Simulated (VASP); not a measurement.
# HfVF6 (Fm-3m) in VASP: notebook

Runs on HfVF6. Level: r2SCAN+U. Tasks: single point.

Everything below comes from runs of VASP 6.6.1. Logs are shortened: lines on timing, memory, paths and dates and some standing lists are left out, and cuts for length are marked.

## Step 1: The cell of the first run

The structure is cubic, space group Fm-3m (No. 225). The conventional cell has a = 8.042 Å, b = 8.042 Å, c = 8.042 Å, α = 90.00°, β = 90.00°, γ = 90.00°. Hf (site symmetry m-3m) has 6 F at 1.97 Å within 2.6 Å. Within 2.7 Å of V (site symmetry m-3m) lie 6 F at 2.05 Å. Within 2.6 Å of F (site symmetry 4mm) lie 1 Hf at 1.97 Å and 1 V at 2.05 Å.

## Step 2: Single point, r2SCAN+U, collinear spin, ferromagnetic start

POSCAR

```
HfVF6
1.0
    0.0000000000      4.0209999700      4.0209999700
    4.0209999700      0.0000000000      4.0209999700
    4.0209999700      4.0209999700      0.0000000000
Hf V F
1 1 6
Direct
    0.0000000000      0.0000000000      0.0000000000
    0.5000000000      0.5000000000      0.5000000000
    0.2449100000      0.2449100000      0.7550900000
    0.7550900000      0.7550900000      0.2449100000
    0.7550900000      0.2449100000      0.2449100000
    0.2449100000      0.7550900000      0.7550900000
    0.2449100000      0.7550900000      0.2449100000
    0.7550900000      0.2449100000      0.7550900000
```

INCAR.step1

```
  ALGO = Normal
  EDIFF = 1E-4
  ENCUT = 520
  GGA = PE
  ISMEAR = 0
  ISPIN = 2
  LASPH = T
  LCHARG = F
  LDAU = T
  LDAUJ = 0 0 0
  LDAUL = -1 2 -1
  LDAUTYPE = 2
  LDAUU = 0 4 0
  LMAXMIX = 4
  LREAL = F
  LWAVE = T
  MAGMOM = 0 0.84 0.01 0.01 0 0 0 0
  NBANDS = 46
  NELM = 150
  PREC = Accurate
  SIGMA = 0.05
```

INCAR.step2

```
  ALGO = Normal
  EDIFF = 1E-6
  ENCUT = 520
  ISIF = 2
  ISMEAR = 0
  ISPIN = 2
  ISTART = 1
  LASPH = T
  LCHARG = F
  LDAU = T
  LDAUJ = 0 0 0
  LDAUL = -1 2 -1
  LDAUPRINT = 1
  LDAUTYPE = 2
  LDAUU = 0 4 0
  LMAXMIX = 4
  LMIXTAU = T
  LORBIT = 11
  LREAL = F
  LWAVE = F
  MAGMOM = 0 0.84 0.01 0.01 0 0 0 0
  METAGGA = R2SCAN
  NBANDS = 46
  NELM = 150
  PREC = Accurate
  SIGMA = 0.05
```

KPOINTS

```
k-points
0
Gamma
  4 4 4
```

Potentials or basis: VASP PAW PBE potentials, release 64 (Hf_pv, V_sv, F).

Run with:

```bash
> cat potpaw_PBE.64/Hf_pv/POTCAR potpaw_PBE.64/V_sv/POTCAR potpaw_PBE.64/F/POTCAR > POTCAR
> cp INCAR.step1 INCAR
> mpirun -np 1 vasp_std > vasp.out
> cp INCAR.step2 INCAR
> mpirun -np 1 vasp_std > vasp.out
```

OUTCAR:

```text
EDIFF = 1E-6
   ENCUT = 520
   ISIF = 2
   ISMEAR = 0
   ISPIN = 2
   ISTART = 1
   LASPH = T
   LORBIT = 11
   LREAL = F
   METAGGA = R2SCAN
   NELM = 150
   PREC = Accurate

 ion  position               nearest neighbor table
   1  0.000  0.000  0.000-   3 1.97   4 1.97   5 1.97   6 1.97   7 1.97   8 1.97
   2  0.500  0.500  0.500-   3 2.05   4 2.05   5 2.05   6 2.05   7 2.05   8 2.05
   3  0.245  0.245  0.755-   1 1.97   2 2.05
   4  0.755  0.755  0.245-   1 1.97   2 2.05
   5  0.755  0.245  0.245-   1 1.97   2 2.05
   6  0.245  0.755  0.755-   1 1.97   2 2.05
   7  0.245  0.755  0.245-   1 1.97   2 2.05
   8  0.755  0.245  0.755-   1 1.97   2 2.05

  LATTYP: Found a face centered cubic cell.
 ALAT       =     8.0419999400

  Lattice vectors:

 A1 = (   0.0000000000,   4.0209999700,   4.0209999700)
 A2 = (   4.0209999700,   0.0000000000,   4.0209999700)
 A3 = (   4.0209999700,   4.0209999700,   0.0000000000)

Analysis of symmetry for initial positions (statically):
=====================================================================
 Subroutine PRICEL returns:
 Original cell was already a primitive cell.

 Routine SETGRP: Setting up the symmetry group for a
 face centered cubic supercell.

 Subroutine GETGRP returns: Found 48 space group operations
 (whereof 48 operations were pure point group operations)
 out of a pool of 48 trial point group operations.

The static configuration has the point symmetry O_h .

Analysis of symmetry for dynamics (positions and initial velocities):
=====================================================================
 Subroutine PRICEL returns:
 Original cell was already a primitive cell.

 Routine SETGRP: Setting up the symmetry group for a
 face centered cubic supercell.

 Subroutine GETGRP returns: Found 48 space group operations
 (whereof 48 operations were pure point group operations)
 out of a pool of 48 trial point group operations.

The dynamic configuration has the point symmetry O_h .

Analysis of structural, dynamic, and magnetic symmetry:
=====================================================================
 Subroutine PRICEL returns:
 Original cell was already a primitive cell.

 Routine SETGRP: Setting up the symmetry group for a
 face centered cubic supercell.

 Subroutine GETGRP returns: Found 16 space group operations
 (whereof 16 operations were pure point group operations)
 out of a pool of 48 trial point group operations.

The overall configuration has the point symmetry D_4h.

 Subroutine INISYM returns: Found 16 space group operations
[... 177 lines left out ...]
  ---------------------------------------------------
  free energy    TOTEN  =      -106.43362792 eV

  energy without entropy =     -106.43362792  energy(sigma->0) =     -106.43362792

 E-fermi :   0.7808     XC(G=0):  -8.7705

 val. band max:        0.4825913732   @ k =   0.0000   0.5000   0.5000
 cond. band min:       4.3731122959   @ k =   0.0000   0.0000   0.0000
 fundamental gap:      3.8905209227
 Fermi energy:         0.7808125879

 spin component 1

 k-point     1 :       0.0000    0.0000    0.0000
  band No.  band energies     occupation
      1     -64.8976      1.00000
      2     -37.8344      1.00000
      3     -37.8341      1.00000
      4     -37.8339      1.00000
      5     -32.4284      1.00000
      6     -32.4284      1.00000
[... 600 lines left out ...]
     43       8.3938      0.00000
     44      10.1848      0.00000
 Fermi energy:         0.7808125879

 spin component 2

 k-point     1 :       0.0000    0.0000    0.0000
  band No.  band energies     occupation
      1     -61.6884      1.00000
      2     -34.5731      1.00000
      3     -34.5731      1.00000
      4     -34.5729      1.00000
      5     -32.4089      1.00000
      6     -32.4089      1.00000
[... 600 lines left out ...]
     43       8.6036      0.00000
     44      10.3926      0.00000
 [bands above 44 left out]

------------------------ aborting loop because EDIFF is reached ----------------------------------------

  FORCE on cell =-STRESS in cart. coord.  units (eV):
  Direction    XX          YY          ZZ          XY          YZ          ZX
  --------------------------------------------------------------------------------------
  -------------------------------------------------------------------------------------
  Total        3.9176787      3.9176787      3.9174349      0.0000000      0.0000000      0.0000000
  in kB       48.2733232     48.2733232     48.2703189      0.0000000      0.0000000      0.0000000
  external PRESSURE =      48.2723218 kB  Pullay stress =       0.0000000 kB

 VOLUME and BASIS-vectors are now :
 -----------------------------------------------------------------------------
  energy-cutoff  :      520.00
  volume of cell :      130.03
      direct lattice vectors                 reciprocal lattice vectors
     0.000000000  4.020999970  4.020999970    -0.124347178  0.124347178  0.124347178
     4.020999970  0.000000000  4.020999970     0.124347178 -0.124347178  0.124347178
     4.020999970  4.020999970  0.000000000     0.124347178  0.124347178 -0.124347178

 POSITION                                       TOTAL-FORCE (eV/Angst)
 -----------------------------------------------------------------------------------
      0.00000      0.00000      0.00000        -0.000000     -0.000000     -0.000000
      4.02100      4.02100      4.02100        -0.000000      0.000000     -0.000000
      4.02100      4.02100      1.96957        -0.000000      0.000000     -0.039176
      4.02100      4.02100      6.07243        -0.000000      0.000000      0.039176
      1.96957      4.02100      4.02100        -0.039201      0.000000     -0.000000
      6.07243      4.02100      4.02100         0.039201      0.000000     -0.000000
      4.02100      1.96957      4.02100        -0.000000     -0.039201     -0.000000
      4.02100      6.07243      4.02100        -0.000000      0.039201     -0.000000
 -----------------------------------------------------------------------------------
    total drift:                                0.000000     -0.000000      0.000000

  FREE ENERGIE OF THE ION-ELECTRON SYSTEM (eV)
  ---------------------------------------------------
  free  energy   TOTEN  =      -106.4336279250 eV

  energy  without entropy=     -106.4336279250  energy(sigma->0) =     -106.43362792

 total charge

# of ion       s       p       d       tot
------------------------------------------
    1        0.327   6.742   1.464   8.533
    2        2.116   6.109   3.091  11.316
    3        1.741   4.435   0.000   6.176
    4        1.741   4.435   0.000   6.176
    5        1.741   4.435   0.000   6.176
    6        1.741   4.435   0.000   6.176
    7        1.741   4.435   0.000   6.176
    8        1.741   4.435   0.000   6.176
--------------------------------------------------
tot         12.886  39.463   4.555  56.904

 magnetization (x)

# of ion       s       p       d       tot
------------------------------------------
    1       -0.001  -0.001   0.021   0.018
    2        0.013   0.012   2.745   2.769
    3       -0.000   0.004   0.000   0.004
    4       -0.000   0.004   0.000   0.004
    5       -0.000   0.004   0.000   0.004
    6       -0.000   0.004   0.000   0.004
    7       -0.000   0.004   0.000   0.004
    8       -0.000   0.004   0.000   0.004
--------------------------------------------------
tot          0.011   0.033   2.766   2.810
```

OSZICAR.step1:

```text
N       E                     dE             d eps       ncg     rms          rms(c)
DAV:   1     0.621438763139E+03    0.62144E+03   -0.36559E+04  2496   0.137E+03
DAV:   2    -0.172597155249E+02   -0.63870E+03   -0.62022E+03  2794   0.400E+02
DAV:   3    -0.572384890125E+02   -0.39979E+02   -0.39517E+02  2850   0.105E+02
DAV:   4    -0.577478184717E+02   -0.50933E+00   -0.50788E+00  2730   0.130E+01
DAV:   5    -0.577553629461E+02   -0.75445E-02   -0.75420E-02  2874   0.154E+00    0.689E+01
DAV:   6    -0.553377784606E+02    0.24176E+01   -0.37561E+01  2622   0.359E+01    0.486E+01
DAV:   7    -0.548637777039E+02    0.47400E+00   -0.52090E+00  2818   0.191E+01    0.313E+01
DAV:   8    -0.549834246714E+02   -0.11965E+00   -0.19956E+00  2768   0.794E+00    0.695E+00
DAV:   9    -0.551870522784E+02   -0.20363E+00   -0.10424E+00  2476   0.621E+00    0.314E+00
DAV:  10    -0.551949577223E+02   -0.79054E-02   -0.10867E-01  2848   0.186E+00    0.933E-01
DAV:  11    -0.551968634577E+02   -0.19057E-02   -0.10548E-02  2546   0.576E-01    0.290E-01
DAV:  12    -0.551968626257E+02    0.83197E-06   -0.90306E-04  2652   0.195E-01
   1 F= -.55196863E+02 E0= -.55196863E+02  d E =-.289897E-25  mag=     3.0001
```

Run time: 15 min. Hardware: 1 thread of Oxide Virtual Turin-like, shared host; peak memory 0.39 GiB.

What came out:

```yaml
Free_energy: -106.4336 eV
Pressure: 4.8 GPa
Largest_force: 0.039 eV/Å
Band_gap_on_the_k_mesh: 3.89 eV (least direct gap 4.19 eV)
Net_moment: 3.00 μB per cell
Site_moments: Hf +0.02; V +2.77; F +0.00 μB
Valence_electrons_inside_the_program's_atomic_spheres: Hf 8.53; V 11.32; F 6.18
```

Forces on the atoms (eV/Å):
```
Hf   0.000  0.000  0.000
V    0.000  0.000  0.000
F    0.000  0.000 -0.039
F    0.000  0.000  0.039
F   -0.039  0.000  0.000
F    0.039  0.000  0.000
F    0.000 -0.039  0.000
F    0.000  0.039  0.000
```

Eigenvalues of the final occupation matrices:
```
    site  spin  trace               eigenvalues
site 2 d     1   2.93  0.08 0.08 0.93 0.93 0.93
site 2 d     2   0.18  0.01 0.01 0.01 0.07 0.07
```

Caveat: the PAW data sets were made with another functional, which shifts forces and pressure a little; spin-orbit coupling is left out, which moves the levels of the heavy elements.

(Continued in part 2 of 2.)
